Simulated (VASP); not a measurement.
# Pb2Au (I4/mcm) in VASP: further runs

Pb2Au is run at these levels: PBEsol; tasks: single point.

All numbers are computed with VASP 6.6.1; they aren't measurements. Logs are shortened: lines on timing, memory, paths and dates and some standing lists are left out, and cuts for length are marked.

## (1) The cell of the first run

Symmetry: I4/mcm, No. 140, tetragonal system. Conventional cell: a = 7.244 Å, b = 7.244 Å, c = 5.622 Å, α = 90.00°, β = 90.00°, γ = 90.00°. Pb (site symmetry m2m) has 4 Au at 3.07 Å and 11 Pb at 3.24 to 3.86 Å within 4.0 Å. Within 3.7 Å of Au (site symmetry 422) lie 2 Au at 2.81 Å and 8 Pb at 3.07 Å.

## (2) Single point, PBEsol (24.59 Å³/atom)

Contents of INCAR:

```
SYSTEM = Pb2Au
PREC     = Accurate       ! precision mode
ENCUT    = 520            ! plane-wave cutoff, eV
EDIFF    = 1E-7           ! SCF threshold, eV
ISMEAR   = 0              ! smearing method
SIGMA    = 0.1            ! smearing width, eV
LREAL    = .FALSE.        ! projectors in reciprocal space
LASPH    = .TRUE.         ! aspherical terms in the spheres
NELM     = 80             ! most SCF steps
ALGO     = Fast           ! electronic algorithm
ISIF     = 2              ! what is computed and relaxed
LWAVE    = .FALSE.        ! write WAVECAR
LCHARG   = .TRUE.         ! write CHGCAR
GGA      = PS             ! functional
LELF     = .TRUE.         ! ELF
LVHAR    = .TRUE.       
NBANDS   = 48             ! bands
```

Contents of KPOINTS:

```
regular mesh
0
G
  8 8 8
  0 0 0
```

Contents of POSCAR:

```
Pb2Au
1.0
   -3.6220195219      3.6220195219      2.8111391994
    3.6220195219     -3.6220195219      2.8111391994
    3.6220195219      3.6220195219     -2.8111391994
Pb Au
4 2
Direct
    0.1580087573      0.6580087573      0.8160175145
    0.6580087573      0.8419912427      0.5000000000
    0.8419912427      0.3419912427      0.1839824855
    0.3419912427      0.1580087573      0.5000000000
    0.7500000000      0.7500000000      0.0000000000
    0.2500000000      0.2500000000      0.0000000000
```

Potentials or basis: VASP PAW PBE potentials, release 64 (Pb_d, Au).

Started as:

```console
$ cat potpaw_PBE.64/Pb_d/POTCAR potpaw_PBE.64/Au/POTCAR > POTCAR
$ mpirun -np 1 vasp_std > vasp.out
```

OUTCAR:

```text
SYSTEM = Pb2Au
   PREC = Accurate
   ENCUT = 520
   EDIFF = 1E-7
   ISMEAR = 0
   LREAL = .FALSE.
   LASPH = .TRUE.
   NELM = 80
   ISIF = 2
   GGA = PS

 ion  position               nearest neighbor table
   1  0.158  0.658  0.816-   5 3.07   6 3.07   5 3.07   6 3.07   3 3.24   3 3.38   3 3.38   4 3.63
                             2 3.63   2 3.63   4 3.63   4 3.86   2 3.86   2 3.86   4 3.86
   2  0.658  0.842  0.500-   6 3.07   5 3.07   5 3.07   6 3.07   4 3.24   4 3.38   4 3.38   3 3.63
                             1 3.63   1 3.63   3 3.63   1 3.86   3 3.86   1 3.86   3 3.86
   3  0.842  0.342  0.184-   5 3.07   6 3.07   5 3.07   6 3.07   1 3.24   1 3.38   1 3.38   2 3.63
                             4 3.63   4 3.63   2 3.63   4 3.86   2 3.86   4 3.86   2 3.86
   4  0.342  0.158  0.500-   5 3.07   6 3.07   6 3.07   5 3.07   2 3.24   2 3.38   2 3.38   3 3.63
                             1 3.63   1 3.63   3 3.63   1 3.86   3 3.86   3 3.86   1 3.86
   5  0.750  0.750  0.000-   6 2.81   6 2.81   4 3.07   2 3.07   4 3.07   2 3.07   1 3.07   3 3.07
                             3 3.07   1 3.07
   6  0.250  0.250  0.000-   5 2.81   5 2.81   2 3.07   4 3.07   2 3.07   4 3.07   3 3.07   1 3.07
                             1 3.07   3 3.07

  LATTYP: Found a body centered tetragonal cell.
 ALAT       =     7.2440390438
 C/A-ratio  =     0.7761248062

  Lattice vectors:

 A1 = (  -3.6220195219,   3.6220195219,   2.8111391994)
 A2 = (   3.6220195219,  -3.6220195219,   2.8111391994)
 A3 = (   3.6220195219,   3.6220195219,  -2.8111391994)

Analysis of symmetry for initial positions (statically):
=====================================================================
 Subroutine PRICEL returns:
 Original cell was already a primitive cell.

 Routine SETGRP: Setting up the symmetry group for a
 body centered tetragonal supercell.

 Subroutine GETGRP returns: Found 16 space group operations
 (whereof  8 operations were pure point group operations)
 out of a pool of 16 trial point group operations.

The static configuration has the point symmetry C_4h.
 The point group associated with its full space group is D_4h.

Analysis of symmetry for dynamics (positions and initial velocities):
=====================================================================
 Subroutine PRICEL returns:
 Original cell was already a primitive cell.

 Routine SETGRP: Setting up the symmetry group for a
 body centered tetragonal supercell.

 Subroutine GETGRP returns: Found 16 space group operations
 (whereof  8 operations were pure point group operations)
 out of a pool of 16 trial point group operations.

The dynamic configuration has the point symmetry C_4h.
 The point group associated with its full space group is D_4h.

 Subroutine INISYM returns: Found 16 space group operations
 (whereof  8 operations are pure point group operations),
 and found     1 'primitive' translations

----------------------------------------------------------------------------------------

                                     Primitive cell

  volume of cell :     147.5176

  direct lattice vectors                    reciprocal lattice vectors
    -3.622019522  3.622019522  2.811139199     0.000000000  0.138044535  0.177863835
     3.622019522 -3.622019522  2.811139199     0.138044535  0.000000000  0.177863835
     3.622019522  3.622019522 -2.811139199     0.138044535  0.138044535  0.000000000

  length of vectors
     5.842991908  5.842991908  5.842991908     0.225148479  0.225148479  0.195224453

  position of ions in fractional coordinates (direct lattice)
     0.158008757  0.658008757  0.816017514
     0.658008757  0.841991243  0.500000000
     0.841991243  0.341991243  0.183982486
     0.341991243  0.158008757  0.500000000
     0.750000000  0.750000000  0.000000000
     0.250000000  0.250000000  0.000000000

  ion indices of the primitive-cell ions
   primitive index   ion index
                 1           1
                 2           2
                 3           3
                 4           4
                 5           5
                 6           6

----------------------------------------------------------------------------------------

 KPOINTS: regular mesh

Automatic generation of k-mesh.
 Grid dimensions read from file:
 generate k-points for:    8    8    8

 Generating k-lattice:

  Cartesian coordinates                     Fractional coordinates (reciprocal lattice)
     0.000000000  0.017255567  0.022232979     0.125000000  0.000000000 -0.000000000
     0.017255567  0.000000000  0.022232979     0.000000000  0.125000000 -0.000000000
     0.017255567  0.017255567  0.000000000     0.000000000  0.000000000  0.125000000

  Length of vectors
     0.028143560  0.028143560  0.024403057

  Shift w.r.t. Gamma in fractional coordinates (k-lattice)
     0.000000000  0.000000000  0.000000000

 Subroutine IBZKPT returns following result:
 ===========================================

 Found     59 irreducible k-points:

 Following reciprocal coordinates:
            Coordinates               Weight
  0.000000  0.000000  0.000000      1.000000
  0.125000  0.000000  0.000000      8.000000
  0.250000  0.000000  0.000000      8.000000
  0.375000  0.000000  0.000000      8.000000
  0.500000  0.000000  0.000000      4.000000
  0.125000  0.125000  0.000000      8.000000
[... 16 lines left out ...]
  0.250000  0.125000  0.125000     16.000000
  0.375000  0.125000  0.125000      8.000000
 [... further k-points ...]
   k-points           NKPTS =     59   k-points in BZ     NKDIM =     59   number of bands    NBANDS=     48
   number of dos      NEDOS =    301   number of ions     NIONS =      6
   total plane-waves  NPLWV = 110592
   dimension x,y,z NGX =    48 NGY =   48 NGZ =   48
   dimension x,y,z NGXF=    96 NGYF=   96 NGZF=   96
   ions per type =               4   2
   NGX,Y,Z   is equivalent  to a cutoff of  13.66, 13.66, 13.66 a.u.
   NGXF,Y,Z  is equivalent  to a cutoff of  27.31, 27.31, 27.31 a.u.
 SYSTEM =  Pb2Au
   PREC   = accura    normal or accurate (medium, high low for compatibility)
   ISTART =      0    job   : 0-new  1-cont  2-samecut
   ICHARG =      2    charge: 1-file 2-atom 10-const
   ISPIN  =      1    spin polarized calculation?
   LNONCOLLINEAR =      F non collinear calculations
   LSORBIT =      F    spin-orbit coupling
   LASPH  =      T    aspherical Exc in radial PAW
   ENCUT  =  520.0 eV  38.22 Ry    6.18 a.u.  10.86 10.86 10.86*2*pi/ulx,y,z
   NELM   =     80;   NELMIN=  2; NELMDL= -5     # of ELM steps
   EDIFF  = 0.1E-06   stopping-criterion for ELM
   LREAL  =      F    real-space projection
   EDIFFG = 0.1E-05   stopping-criterion for IOM
   NSW    =      0    number of steps for IOM
   IBRION =     -1    ionic relax: 0-MD 1-quasi-New 2-CG
   NFREE  =      0    steps in history (QN), initial steepest desc. (CG)
   ISIF   =      2    stress and relaxation
   ISYM   =      2    0-nonsym 1-usesym 2-fastsym
   POTIM  = 0.5000    time-step for ionic-motion
   TEBEG  =    0.0;   TEEND  =   0.0 temperature during run
   PSTRESS=    0.0 pullay stress
   NELECT =      78.0000    total number of electrons
   NUPDOWN=      -1.0000    fix difference up-down
   EMIN   =  10.00;   EMAX   =-10.00  energy-range for DOS
   EFERMI =   0.00;   METHOD = LEGACY
   ISMEAR =     0;   SIGMA  =   0.10  broadening in eV -4-tet -1-fermi 0-gaus
   EFERMI_NEDOS =   21; number of points for ismear=-14 and -15
   IALGO  =     68    algorithm
   IMIX   =      4    mixing-type and parameters
     AMIX     =   0.40;   BMIX     =  1.00
     AMIX_MAG =   1.60;   BMIX_MAG =  1.00
  volume/ion in A,a.u.               =      24.59       165.92
  Fermi-wavevector in a.u.,A,eV,Ry     =   1.323808  2.501635 23.843776  1.752468
  Thomas-Fermi vector in A             =   2.453389
   LORBIT       =      0    0 simple, 1 ext, 2 COOP (PROOUT), +10 PAW based schemes
   GGA     = PS    functional components
   LHFCALC =     F    Hartree Fock is set to
   AEXX    =    0.0000 exact exchange contribution
   IVDW    =     0    specifies the selected vdW correction
   LEPSILON=     F    determine dielectric tensor
   LRPA    =     F    only Hartree local field effects (RPA)
 non-spin polarized calculation
 RMM-DIIS sequential band-by-band and
 Gauss-broadening in eV      SIGMA  =   0.10
  energy-cutoff  :      520.00
  volume of cell :      147.52
 maximum number of plane-waves:      3998
 NGX is ok and might be reduce to    48
   NGX = 21   NGY = 21   NGZ = 21

 number of electron      78.0000000 magnetization

 Free energy of the ion-electron system (eV)
  ---------------------------------------------------
  ext. energy  EPLUGINS =         0.00000000
  ---------------------------------------------------
  free energy    TOTEN  =       -24.28051568 eV

  energy without entropy =      -24.27049503  energy(sigma->0) =      -24.27550536

 E-fermi :   8.1846     XC(G=0): -11.1736

 val. band max:        8.1843047564   @ k =  -0.3750   0.3750   0.2500
 cond. band min:       8.1957006270   @ k =   0.0000   0.0000   0.0000
 fundamental gap:      0.0113958706
 Fermi energy:         8.1845805639

 k-point     1 :       0.0000    0.0000    0.0000
  band No.  band energies     occupation
      1      -8.7994      2.00000
      2      -8.7663      2.00000
      3      -8.7426      2.00000
      4      -8.7426      2.00000
      5      -8.7279      2.00000
      6      -8.7060      2.00000
[... 40 lines left out ...]
     47      11.9619      0.00000
     48      15.4334      0.00000

 k-point     2 :       0.1250    0.0000    0.0000
  band No.  band energies     occupation
      1      -8.7860      2.00000
      2      -8.7800      2.00000
      3      -8.7659      2.00000
      4      -8.7382      2.00000
      5      -8.7372      2.00000
      6      -8.7240      2.00000
[... 40 lines left out ...]
     47      12.9313      0.00000
     48      14.5433      0.00000

 k-point     3 :       0.2500    0.0000    0.0000
  band No.  band energies     occupation
      1      -8.8009      2.00000
      2      -8.7910      2.00000
      3      -8.7663      2.00000
      4      -8.7463      2.00000
      5      -8.7356      2.00000
      6      -8.7195      2.00000
[... 1060 lines left out ...]
     47      12.8073      0.00000
     48      13.3629      0.00000

 k-point    24 :       0.3750    0.1250    0.1250
  band No.  band energies     occupation
      1      -8.7932      2.00000
      2      -8.7932      2.00000
      3      -8.7748      2.00000
      4      -8.7748      2.00000
      5      -8.7298      2.00000
      6      -8.7298      2.00000
[... 40 lines left out ...]
     47      12.5971      0.00000
     48      12.5971      0.00000

 [... further k-points ...]

------------------------ aborting loop because EDIFF is reached ----------------------------------------

  FORCE on cell =-STRESS in cart. coord.  units (eV):
  Direction    XX          YY          ZZ          XY          YZ          ZX
  --------------------------------------------------------------------------------------
  -------------------------------------------------------------------------------------
  Total        1.9283118      1.9283118      1.9718023      0.0000000      0.0000000      0.0000000
  in kB       20.9432430     20.9432430     21.4155900      0.0000000      0.0000000      0.0000000
  external PRESSURE =      21.1006920 kB  Pullay stress =       0.0000000 kB

 VOLUME and BASIS-vectors are now :
 -----------------------------------------------------------------------------
  energy-cutoff  :      520.00
  volume of cell :      147.52
      direct lattice vectors                 reciprocal lattice vectors
    -3.622019522  3.622019522  2.811139199     0.000000000  0.138044535  0.177863835
     3.622019522 -3.622019522  2.811139199     0.138044535  0.000000000  0.177863835
     3.622019522  3.622019522 -2.811139199     0.138044535  0.138044535  0.000000000

 POSITION                                       TOTAL-FORCE (eV/Angst)
 -----------------------------------------------------------------------------------
      4.76664      1.14462      0.00000         0.002350      0.002350     -0.000000
      2.47740      1.14462      2.81114        -0.002350      0.002350      0.000000
     -1.14462      2.47740      2.81114        -0.002350     -0.002350      0.000000
      1.14462      2.47740      0.00000         0.002350     -0.002350     -0.000000
      0.00000      0.00000      4.21671        -0.000000      0.000000     -0.000000
      0.00000      0.00000      1.40557        -0.000000      0.000000     -0.000000
 -----------------------------------------------------------------------------------
    total drift:                                0.000000      0.000000     -0.000000

  FREE ENERGIE OF THE ION-ELECTRON SYSTEM (eV)
  ---------------------------------------------------
  free  energy   TOTEN  =       -24.2805156843 eV

  energy  without entropy=      -24.2704950340  energy(sigma->0) =      -24.27550536
```

Wall time 7.3 min (1 thread of Intel Xeon 6975P-C (Granite Rapids), shared host); peak memory 0.53 GiB.

What came out:

```
Free energy            : -24.2805 eV
Pressure               : 2.1 GPa
Largest force          : 0.003 eV/Å
Band gap on the k mesh : zero (bands 39 and 40 overlap by 3.02 eV)
```

Forces in eV/Å, atoms in the order of the input:
```
Pb   0.002  0.002  0.000
Pb  -0.002  0.002  0.000
Pb  -0.002 -0.002  0.000
Pb   0.002 -0.002  0.000
Au   0.000  0.000  0.000
Au   0.000  0.000  0.000
```

Levels at points of the mesh, in eV from the Fermi level:
```tsv
k point	band 36	band 37	band 38	band 39	band 40	band 41	band 42	band 43
(0.00, 0.00, 0.00)	-1.64	-1.64	-1.50	-1.48	-1.48	-1.08	0.01	1.42
(0.50, 0.00, 0.00)	-3.46	-1.27	-1.27	0.42	0.42	1.79	1.79	3.52
(0.50, 0.50, 0.00)	-2.21	-2.04	-1.98	-0.92	-0.47	1.54	2.97	3.58
(0.50, 0.50, 0.50)	-1.54	-0.84	1.05	1.54	1.54	2.14	2.31	2.31
```

Caveat: the PAW data sets were made with another functional, which shifts forces and pressure a little; spin-orbit coupling is left out, which moves the levels of the heavy elements.

## (3) Single point, PBEsol

This run uses another cell than the first one, of 25.35 Å³/atom.

Contents of INCAR:

```
PREC = Accurate
ENCUT = 520
EDIFF = 1E-6
ISMEAR = 0
SIGMA = 0.1
LREAL = False
LASPH = True
NELM = 60
ALGO = Fast
ISIF = 2
LWAVE = False
LCHARG = True
GGA = PS
LELF = True
LVHAR = True
NBANDS = 48
```

Contents of KPOINTS:

```
regular mesh
0
Gamma
  8 8 8
```

Contents of POSCAR:

```
Pb2Au
1.0
   -3.6632606107      3.6632606107      2.8331955948
    3.6632606107     -3.6632606107      2.8331955948
    3.6632606107      3.6632606107     -2.8331955948
Pb Au
4 2
Direct
    0.1587345083      0.6587345083      0.8174690166
    0.6587345083      0.8412654917      0.5000000000
    0.8412654917      0.3412654917      0.1825309834
    0.3412654917      0.1587345083      0.5000000000
    0.7500000000      0.7500000000      0.0000000000
    0.2500000000      0.2500000000      0.0000000000
```

Potentials or basis: VASP PAW PBE potentials, release 64 (Pb_d, Au).

Started as:

```console
$ cat potpaw_PBE.64/Pb_d/POTCAR potpaw_PBE.64/Au/POTCAR > POTCAR
$ mpirun -np 1 vasp_std > vasp.out
```

Run time: 4.6 min. Hardware: 1 thread of Intel Xeon 6975P-C (Granite Rapids), shared host; peak memory 0.54 GiB.

It converged, with:

```yaml
Free_energy: -24.3112 eV
Pressure: -0.1 GPa
Band_gap_on_the_k_mesh: zero (bands 39 and 40 overlap by 2.87 eV)
```

Levels at points of the mesh, in eV from the Fermi level:
```
           k point  band 37  band 38  band 39  band 40  band 41  band 42
(0.00, 0.00, 0.00)    -1.56    -1.46    -1.46    -1.40    -1.03     0.08
(0.50, 0.00, 0.00)    -1.27    -1.27     0.39     0.39     1.76     1.76
(0.50, 0.50, 0.00)    -1.95    -1.87    -0.88    -0.47     1.48     2.91
(0.50, 0.50, 0.50)    -0.85     1.08     1.47     1.47     2.04     2.32
```

Caveat: the PAW data sets were made with another functional, which shifts forces and pressure a little; spin-orbit coupling is left out, which moves the levels of the heavy elements.

(Continued in part 2 of 2.)

The gap in the log of VASP goes by the Fermi energy; the results here count the filled bands.